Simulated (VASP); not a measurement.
# MnAu2 (I4/mmm) in VASP: single point with PBEsol

Aim: the single point of MnAu2 with PBEsol.

All numbers are computed with VASP 6.6.1; they aren't measurements. Logs are shortened: lines on timing, memory, paths and dates and some standing lists are left out, and cuts for length are marked.

### 1 The cell of the first run

Symmetry: I4/mmm, No. 139, tetragonal system. The conventional cell has a = 3.385 Å, b = 3.385 Å, c = 8.649 Å, α = 90.00°, β = 90.00°, γ = 90.00°. Au (site symmetry 4mm) has 9 Au at 2.59 to 3.39 Å and 5 Mn at 2.72 to 3.03 Å within 3.4 Å. Mn (site symmetry 4/mmm) has 10 Au at 2.72 to 3.03 Å and 4 Mn at 3.39 Å within 3.6 Å.

### 2 Single point, PBEsol, collinear spin, ferromagnetic start (16.52 Å³/atom)

INCAR reads:

```
PREC = Accurate
ENCUT = 520
EDIFF = 1E-6
ISMEAR = -1
SIGMA = 0.05
LREAL = False
LASPH = True
NELM = 150
ALGO = Fast
ISIF = 2
LWAVE = False
LCHARG = False
ISPIN = 2
MAGMOM = 0 0 4
LORBIT = 11
LMAXMIX = 4
GGA = PS
NBANDS = 28
```

KPOINTS reads:

```
regular mesh
0
Gamma
  11 11 11
```

POSCAR reads:

```
MnAu2
1.0
   -1.6926360861      1.6926360861      4.3244511603
    1.6926360861     -1.6926360861      4.3244511603
    1.6926360861      1.6926360861     -4.3244511603
Au Mn
2 1
Direct
    0.6500000000      0.6500000000      0.0000000000
    0.3500000000      0.3500000000      0.0000000000
    0.0000000000      0.0000000000      0.0000000000
```

Potentials or basis: VASP PAW PBE potentials, release 64 (Au, Mn_pv).

Command:

```
> cat potpaw_PBE.64/Au/POTCAR potpaw_PBE.64/Mn_pv/POTCAR > POTCAR
> mpirun -np 1 vasp_std > vasp.out
```

OUTCAR:

```text
PREC = Accurate
   ENCUT = 520
   EDIFF = 1E-6
   ISMEAR = -1
   LREAL = False
   LASPH = True
   NELM = 150
   ISIF = 2
   ISPIN = 2
   LORBIT = 11
   GGA = PS

 ion  position               nearest neighbor table
   1  0.650  0.650  0.000-   2 2.59   3 2.72   3 2.72   3 2.72   3 2.72   2 2.95   2 2.95   2 2.95
                             2 2.95   3 3.03
   2  0.350  0.350  0.000-   1 2.59   3 2.72   3 2.72   3 2.72   3 2.72   1 2.95   1 2.95   1 2.95
                             1 2.95   3 3.03
   3  0.000  0.000  0.000-   1 2.72   1 2.72   1 2.72   2 2.72   1 2.72   2 2.72   2 2.72   2 2.72
                             1 3.03   2 3.03

  LATTYP: Found a body centered tetragonal cell.
 ALAT       =     3.3852721722
 C/A-ratio  =     2.5548617307

  Lattice vectors:

 A1 = (  -1.6926360861,   1.6926360861,   4.3244511603)
 A2 = (   1.6926360861,  -1.6926360861,   4.3244511603)
 A3 = (   1.6926360861,   1.6926360861,  -4.3244511603)

Analysis of symmetry for initial positions (statically):
=====================================================================
 Subroutine PRICEL returns:
 Original cell was already a primitive cell.

 Routine SETGRP: Setting up the symmetry group for a
 body centered tetragonal supercell.

 Subroutine GETGRP returns: Found 16 space group operations
 (whereof 16 operations were pure point group operations)
 out of a pool of 16 trial point group operations.

The static configuration has the point symmetry D_4h.

Analysis of symmetry for dynamics (positions and initial velocities):
=====================================================================
 Subroutine PRICEL returns:
 Original cell was already a primitive cell.

 Routine SETGRP: Setting up the symmetry group for a
 body centered tetragonal supercell.

 Subroutine GETGRP returns: Found 16 space group operations
 (whereof 16 operations were pure point group operations)
 out of a pool of 16 trial point group operations.

The dynamic configuration has the point symmetry D_4h.

Analysis of structural, dynamic, and magnetic symmetry:
=====================================================================
 Subroutine PRICEL returns:
 Original cell was already a primitive cell.

 Routine SETGRP: Setting up the symmetry group for a
 body centered tetragonal supercell.

 Subroutine GETGRP returns: Found 16 space group operations
 (whereof 16 operations were pure point group operations)
 out of a pool of 16 trial point group operations.

The overall configuration has the point symmetry D_4h.

 Subroutine INISYM returns: Found 16 space group operations
 (whereof 16 operations are pure point group operations),
 and found     1 'primitive' translations

[... 122 lines left out ...]
   LHFCALC =     F    Hartree Fock is set to
   AEXX    =    0.0000 exact exchange contribution
   IVDW    =     0    specifies the selected vdW correction
   LEPSILON=     F    determine dielectric tensor
   LRPA    =     F    only Hartree local field effects (RPA)
 spin polarized calculation
 RMM-DIIS sequential band-by-band and
  energy-cutoff  :      520.00
  volume of cell :       49.56
 maximum number of plane-waves:      1349
 NGX is ok and might be reduce to    40
   NGX = 19   NGY = 19   NGZ = 19

 number of electron      35.0000000 magnetization       4.0443798

 Free energy of the ion-electron system (eV)
  ---------------------------------------------------
  ext. energy  EPLUGINS =         0.00000000
  ---------------------------------------------------
  free energy    TOTEN  =       -17.55837575 eV

  energy without entropy =      -17.54953873  energy(sigma->0) =      -17.55395724

 E-fermi :   8.7252     XC(G=0): -12.5821

 val. band max:        8.7212855160   @ k =   0.3636   0.1818   0.0909
 cond. band min:       8.7438337412   @ k =  -0.3636   0.1818   0.0000
 fundamental gap:      0.0225482251
 Fermi energy:         8.7251881888

 spin component 1

 k-point     1 :       0.0000    0.0000    0.0000
  band No.  band energies     occupation
      1     -41.1881      1.00000
      2     -41.1881      1.00000
      3     -41.1615      1.00000
      4      -0.8217      1.00000
      5       3.0646      1.00000
      6       3.1082      1.00000
[... 733 lines left out ...]
     27      23.5984      0.00000
     28      23.7078      0.00000

 [... further k-points ...]

 spin component 2

 k-point     1 :       0.0000    0.0000    0.0000
  band No.  band energies     occupation
      1     -37.1362      1.00000
      2     -37.1362      1.00000
      3     -37.1216      1.00000
      4      -0.6153      1.00000
      5       3.1274      1.00000
      6       3.1652      1.00000
[... 733 lines left out ...]
     27      24.3437      0.00000
     28      24.5336      0.00000

 [... further k-points ...]

------------------------ aborting loop because EDIFF is reached ----------------------------------------

  FORCE on cell =-STRESS in cart. coord.  units (eV):
  Direction    XX          YY          ZZ          XY          YZ          ZX
  --------------------------------------------------------------------------------------
  -------------------------------------------------------------------------------------
  Total       -1.3565141     -1.3565141      1.1342473      0.0000000      0.0000000      0.0000000
  in kB      -43.8547589    -43.8547589     36.6690931      0.0000000      0.0000000      0.0000000
  external PRESSURE =     -17.0134749 kB  Pullay stress =       0.0000000 kB

 VOLUME and BASIS-vectors are now :
 -----------------------------------------------------------------------------
  energy-cutoff  :      520.00
  volume of cell :       49.56
      direct lattice vectors                 reciprocal lattice vectors
    -1.692636086  1.692636086  4.324451160     0.000000000  0.295397223  0.115621609
     1.692636086 -1.692636086  4.324451160     0.295397223  0.000000000  0.115621609
     1.692636086  1.692636086 -4.324451160     0.295397223  0.295397223  0.000000000

 POSITION                                       TOTAL-FORCE (eV/Angst)
 -----------------------------------------------------------------------------------
      0.00000      0.00000      5.62179        -0.000000     -0.000000      1.794590
      0.00000      0.00000      3.02712         0.000000      0.000000     -1.794590
      0.00000      0.00000      0.00000         0.000000      0.000000     -0.000000
 -----------------------------------------------------------------------------------
    total drift:                                0.000000      0.000000      0.000000

  FREE ENERGIE OF THE ION-ELECTRON SYSTEM (eV)
  ---------------------------------------------------
  free  energy   TOTEN  =       -17.5583757503 eV

  energy  without entropy=      -17.5495387340  energy(sigma->0) =      -17.55395724

 total charge

# of ion       s       p       d       tot
------------------------------------------
    1        0.633   0.401   8.684   9.718
    2        0.633   0.401   8.684   9.718
    3        0.273   6.221   4.955  11.450
--------------------------------------------------
tot          1.539   7.024  22.324  30.886

 magnetization (x)

# of ion       s       p       d       tot
------------------------------------------
    1       -0.034  -0.022   0.105   0.049
    2       -0.034  -0.022   0.105   0.049
    3        0.027   0.018   3.783   3.828
--------------------------------------------------
tot         -0.041  -0.025   3.993   3.927
```

OSZICAR:

```text
N       E                     dE             d eps       ncg     rms          rms(c)
DAV:   1     0.300248268086E+03    0.30025E+03   -0.18245E+04 14224   0.134E+03
DAV:   2    -0.722043223396E+01   -0.30747E+03   -0.28897E+03 14364   0.360E+02
DAV:   3    -0.190550906360E+02   -0.11835E+02   -0.11644E+02 15776   0.787E+01
DAV:   4    -0.191799195553E+02   -0.12483E+00   -0.12476E+00 15736   0.785E+00
DAV:   5    -0.191821809555E+02   -0.22614E-02   -0.22614E-02 15288   0.107E+00    0.158E+01
RMM:   6    -0.179226598638E+02    0.12595E+01   -0.53802E+00 15494   0.171E+01    0.112E+01
RMM:   7    -0.177323837955E+02    0.19028E+00   -0.12841E+00 15094   0.778E+00    0.868E+00
RMM:   8    -0.175632038156E+02    0.16918E+00   -0.18548E-01 16025   0.304E+00    0.389E+00
RMM:   9    -0.175554700735E+02    0.77337E-02   -0.31490E-02 15671   0.117E+00    0.167E+00
RMM:  10    -0.175580139987E+02   -0.25439E-02   -0.54052E-03 16751   0.565E-01    0.214E-01
RMM:  11    -0.175583725031E+02   -0.35850E-03   -0.13952E-03 15843   0.262E-01    0.110E-01
RMM:  12    -0.175583847437E+02   -0.12241E-04   -0.23831E-04 17770   0.105E-01    0.666E-02
RMM:  13    -0.175583753300E+02    0.94137E-05   -0.69063E-05 17159   0.546E-02    0.254E-02
RMM:  14    -0.175583761524E+02   -0.82240E-06   -0.15325E-05 16484   0.280E-02    0.952E-03
RMM:  15    -0.175583757503E+02    0.40214E-06   -0.28736E-06 13121   0.103E-02
   1 F= -.17558376E+02 E0= -.17553957E+02  d E =-.883702E-02  mag=     4.0444
```

stdout:

```text
POSCAR found type information on POSCAR AuMn
 POSCAR found :  2 types and       3 ions
 scaLAPACK will be used
 -----------------------------------------------------------------------------
|                                                                             |
|                                                                             |
|     You enforced a specific xc type in the INCAR file but a different       |
|     I HOPE YOU KNOW WHAT YOU ARE DOING!                                     |
|                                                                             |
 -----------------------------------------------------------------------------

 LDA part: xc-table for (Slater+PW92), standard interpolation
 POSCAR, INCAR and KPOINTS ok, starting setup
 FFT: planning ... GRIDC
 FFT: planning ... GRID_SOFT
 FFT: planning ... GRID
 WAVECAR not read
 entering main loop
```

It took 21 min on 1 thread of Intel Xeon 8481C, shared host; peak memory 0.48 GiB.

What came out:

```
Free energy                                           : -17.5584 eV
Pressure                                              : -1.7 GPa
Largest force                                         : 1.795 eV/Å
Net moment                                            : 4.04 μB per cell
Site moments                                          : Au +0.05; Mn +3.83 μB
Valence electrons inside the program's atomic spheres : Au 9.72; Mn 11.45
```

Forces on the atoms (eV/Å):
```
Au   0.000  0.000  1.795
Au   0.000  0.000 -1.795
Mn   0.000  0.000  0.000
```

Caveat: the stress differs along the axes, from -4 to 4 GPa; the PAW data sets were made with another functional, which shifts forces and pressure a little; spin-orbit coupling is left out, which moves the levels of the heavy elements.
